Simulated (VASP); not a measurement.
# Ti3Cd (Pm-3m) in VASP: single point with r2SCAN

Aim: the single point of Ti3Cd with r2SCAN.

All numbers are computed with VASP 6.6.1; they aren't measurements. Logs are shortened: lines on timing, memory, paths and dates and some standing lists are left out, and cuts for length are marked.

## (1) The structure

The structure is cubic, space group Pm-3m (No. 221). The conventional cell has a = 4.151 Å, b = 4.151 Å, c = 4.151 Å, α = 90.00°, β = 90.00°, γ = 90.00°. Ti (site symmetry 4/mmm) has 8 Ti at 2.94 Å and 4 Cd at 2.94 Å as nearest neighbours. Around Cd (site symmetry m-3m) lie 12 Ti at 2.94 Å.

The cell comes from a database or a generator and needn't be the stable form of this composition.

## (2) Single point, r2SCAN

File POSCAR:

```
Ti3Cd
1.0
    4.1510090000      0.0000000000      0.0000000000
    0.0000000000      4.1510090000      0.0000000000
    0.0000000000      0.0000000000      4.1510090000
Ti Cd
3 1
Direct
    0.0000000000      0.5000000000      0.5000000000
    0.5000000000      0.0000000000      0.5000000000
    0.5000000000      0.5000000000      0.0000000000
    0.0000000000      0.0000000000      0.0000000000
```

File INCAR.step1:

```
SYSTEM = Ti3Cd
  PREC = Accurate
  ENCUT = 520
  ISMEAR = -1
  SIGMA = 0.1
  LREAL = .FALSE.
  LASPH = .TRUE.
  NELM = 60
  NBANDS = 32
  GGA = PE
  ALGO = Normal
  EDIFF = 1E-4
  LWAVE = .TRUE.
  LCHARG = .FALSE.
```

File INCAR.step2:

```
SYSTEM = Ti3Cd
  PREC = Accurate
  ENCUT = 520
  EDIFF = 1E-6
  ISMEAR = -1
  SIGMA = 0.1
  LREAL = .FALSE.
  LASPH = .TRUE.
  NELM = 60
  ALGO = Normal
  ISIF = 2
  LWAVE = .FALSE.
  LCHARG = .FALSE.
  METAGGA = R2SCAN
  LMIXTAU = .TRUE.
  NBANDS = 32
  ISTART = 1
```

File KPOINTS:

```
Automatic mesh
0
G
  5 5 5
  0 0 0
```

Potentials or basis: VASP PAW PBE potentials, release 64 (Ti_sv, Cd).

The run is started by

```bash
cat potpaw_PBE.64/Ti_sv/POTCAR potpaw_PBE.64/Cd/POTCAR > POTCAR
cp INCAR.step1 INCAR
mpirun -np 1 vasp_std > vasp.out
cp INCAR.step2 INCAR
mpirun -np 1 vasp_std > vasp.out
```

OUTCAR:

```text
SYSTEM = Ti3Cd
   PREC = Accurate
   ENCUT = 520
   EDIFF = 1E-6
   ISMEAR = -1
   LREAL = .FALSE.
   LASPH = .TRUE.
   NELM = 60
   ISIF = 2
   METAGGA = R2SCAN
   ISTART = 1

 ion  position               nearest neighbor table
   1  0.000  0.500  0.500-   4 2.94   4 2.94   4 2.94   4 2.94
   2  0.500  0.000  0.500-   4 2.94   4 2.94   4 2.94   4 2.94
   3  0.500  0.500  0.000-   4 2.94   4 2.94   4 2.94   4 2.94
   4  0.000  0.000  0.000-   1 2.94   2 2.94   3 2.94   1 2.94   2 2.94   1 2.94   3 2.94   1 2.94
                             2 2.94   3 2.94   2 2.94   3 2.94

  LATTYP: Found a simple cubic cell.
 ALAT       =     4.1510090000

  Lattice vectors:

 A1 = (   4.1510090000,   0.0000000000,   0.0000000000)
 A2 = (   0.0000000000,   4.1510090000,   0.0000000000)
 A3 = (   0.0000000000,   0.0000000000,   4.1510090000)

Analysis of symmetry for initial positions (statically):
=====================================================================
 Subroutine PRICEL returns:
 Original cell was already a primitive cell.

 Routine SETGRP: Setting up the symmetry group for a
 simple cubic supercell.

 Subroutine GETGRP returns: Found 48 space group operations
 (whereof 48 operations were pure point group operations)
 out of a pool of 48 trial point group operations.

The static configuration has the point symmetry O_h .

Analysis of symmetry for dynamics (positions and initial velocities):
=====================================================================
 Subroutine PRICEL returns:
 Original cell was already a primitive cell.

 Routine SETGRP: Setting up the symmetry group for a
 simple cubic supercell.

 Subroutine GETGRP returns: Found 48 space group operations
 (whereof 48 operations were pure point group operations)
 out of a pool of 48 trial point group operations.

The dynamic configuration has the point symmetry O_h .

 Subroutine INISYM returns: Found 48 space group operations
 (whereof 48 operations are pure point group operations),
 and found     1 'primitive' translations

----------------------------------------------------------------------------------------
[... 75 lines left out ...]
   ICHARG =      0    charge: 1-file 2-atom 10-const
   ISPIN  =      1    spin polarized calculation?
   LNONCOLLINEAR =      F non collinear calculations
   LSORBIT =      F    spin-orbit coupling
   LASPH  =      T    aspherical Exc in radial PAW
   ENCUT  =  520.0 eV  38.22 Ry    6.18 a.u.   7.72  7.72  7.72*2*pi/ulx,y,z
   NELM   =     60;   NELMIN=  2; NELMDL=  0     # of ELM steps
   EDIFF  = 0.1E-05   stopping-criterion for ELM
   LREAL  =      F    real-space projection
   EDIFFG = 0.1E-04   stopping-criterion for IOM
   NSW    =      0    number of steps for IOM
   IBRION =     -1    ionic relax: 0-MD 1-quasi-New 2-CG
   NFREE  =      0    steps in history (QN), initial steepest desc. (CG)
   ISIF   =      2    stress and relaxation
   ISYM   =      2    0-nonsym 1-usesym 2-fastsym
   POTIM  = 0.5000    time-step for ionic-motion
   TEBEG  =    0.0;   TEEND  =   0.0 temperature during run
   PSTRESS=    0.0 pullay stress
   NELECT =      48.0000    total number of electrons
   NUPDOWN=      -1.0000    fix difference up-down
   EMIN   =  10.00;   EMAX   =-10.00  energy-range for DOS
   EFERMI =   0.00;   METHOD = LEGACY
   ISMEAR =    -1;   SIGMA  =   0.10  broadening in eV -4-tet -1-fermi 0-gaus
   EFERMI_NEDOS =   21; number of points for ismear=-14 and -15
   IALGO  =     38    algorithm
   IMIX   =      4    mixing-type and parameters
     AMIX     =   0.40;   BMIX     =  1.00
     AMIX_MAG =   1.60;   BMIX_MAG =  1.00
  volume/ion in A,a.u.               =      17.88       120.67
  Fermi-wavevector in a.u.,A,eV,Ry     =   1.433293  2.708531 27.950830  2.054328
  Thomas-Fermi vector in A             =   2.552827
   LORBIT       =      0    0 simple, 1 ext, 2 COOP (PROOUT), +10 PAW based schemes
   METAGGA = R2SCAN    functional components
   LHFCALC =     F    Hartree Fock is set to
   AEXX    =    0.0000 exact exchange contribution
   IVDW    =     0    specifies the selected vdW correction
   LEPSILON=     F    determine dielectric tensor
   LRPA    =     F    only Hartree local field effects (RPA)
 non-spin polarized calculation
  energy-cutoff  :      520.00
  volume of cell :       71.53
 maximum number of plane-waves:      1937
 NGX is ok and might be reduce to    32
   NGX = 15   NGY = 15   NGZ = 15

 number of electron      47.9999998 magnetization

 Free energy of the ion-electron system (eV)
  ---------------------------------------------------
  ext. energy  EPLUGINS =         0.00000000
  ---------------------------------------------------
  free energy    TOTEN  =       -58.90094950 eV

  energy without entropy =      -58.74580670  energy(sigma->0) =      -58.82337810

 E-fermi :   6.8288     XC(G=0): -12.4808

 val. band max:        6.7907433657   @ k =   0.4000   0.2000   0.0000
 cond. band min:       6.9000942882   @ k =   0.4000   0.4000   0.0000
 fundamental gap:      0.1093509225
 Fermi energy:         6.8288121728

 k-point     1 :       0.0000    0.0000    0.0000
  band No.  band energies     occupation
      1     -52.2964      2.00000
      2     -52.1829      2.00000
      3     -52.1829      2.00000
      4     -27.6602      2.00000
      5     -27.6602      2.00000
      6     -27.6602      2.00000
[... 339 lines left out ...]
     31       9.3455      0.00000
     32       9.3455      0.00000

------------------------ aborting loop because EDIFF is reached ----------------------------------------

  FORCE on cell =-STRESS in cart. coord.  units (eV):
  Direction    XX          YY          ZZ          XY          YZ          ZX
  --------------------------------------------------------------------------------------
  -------------------------------------------------------------------------------------
  Total       -0.3279122     -0.3279122     -0.3279122      0.0000000      0.0000000      0.0000000
  in kB       -7.3452586     -7.3452586     -7.3452586      0.0000000      0.0000000      0.0000000
  external PRESSURE =      -7.3452586 kB  Pullay stress =       0.0000000 kB

 VOLUME and BASIS-vectors are now :
 -----------------------------------------------------------------------------
  energy-cutoff  :      520.00
  volume of cell :       71.53
      direct lattice vectors                 reciprocal lattice vectors
     4.151009000  0.000000000  0.000000000     0.240905284  0.000000000  0.000000000
     0.000000000  4.151009000  0.000000000     0.000000000  0.240905284  0.000000000
     0.000000000  0.000000000  4.151009000     0.000000000  0.000000000  0.240905284

 POSITION                                       TOTAL-FORCE (eV/Angst)
 -----------------------------------------------------------------------------------
      0.00000      2.07550      2.07550         0.000000      0.000000      0.000000
      2.07550      0.00000      2.07550         0.000000      0.000000      0.000000
      2.07550      2.07550      0.00000         0.000000      0.000000      0.000000
      0.00000      0.00000      0.00000         0.000000      0.000000      0.000000
 -----------------------------------------------------------------------------------
    total drift:                                0.000000     -0.000000     -0.000000

  FREE ENERGIE OF THE ION-ELECTRON SYSTEM (eV)
  ---------------------------------------------------
  free  energy   TOTEN  =       -58.9009494995 eV

  energy  without entropy=      -58.7458066987  energy(sigma->0) =      -58.82337810
```

Wall time 66 s (1 thread of Intel Xeon Platinum 8375C at 2.90GHz (Ice Lake), shared host); peak memory 0.19 GiB.

Results:

```
Free energy            : -58.9009 eV
Pressure               : -0.7 GPa
Band gap on the k mesh : none (metal or under the smearing width)
```

Levels at points of the mesh, in eV from the Fermi level:
```csv
k point,band 22,band 23,band 24,band 25,band 26,band 27
"(0.00, 0.00, 0.00)",-0.75,-0.73,-0.73,1.68,1.68,1.68
```

Caveat: the PAW data sets were made with another functional, which shifts forces and pressure a little.
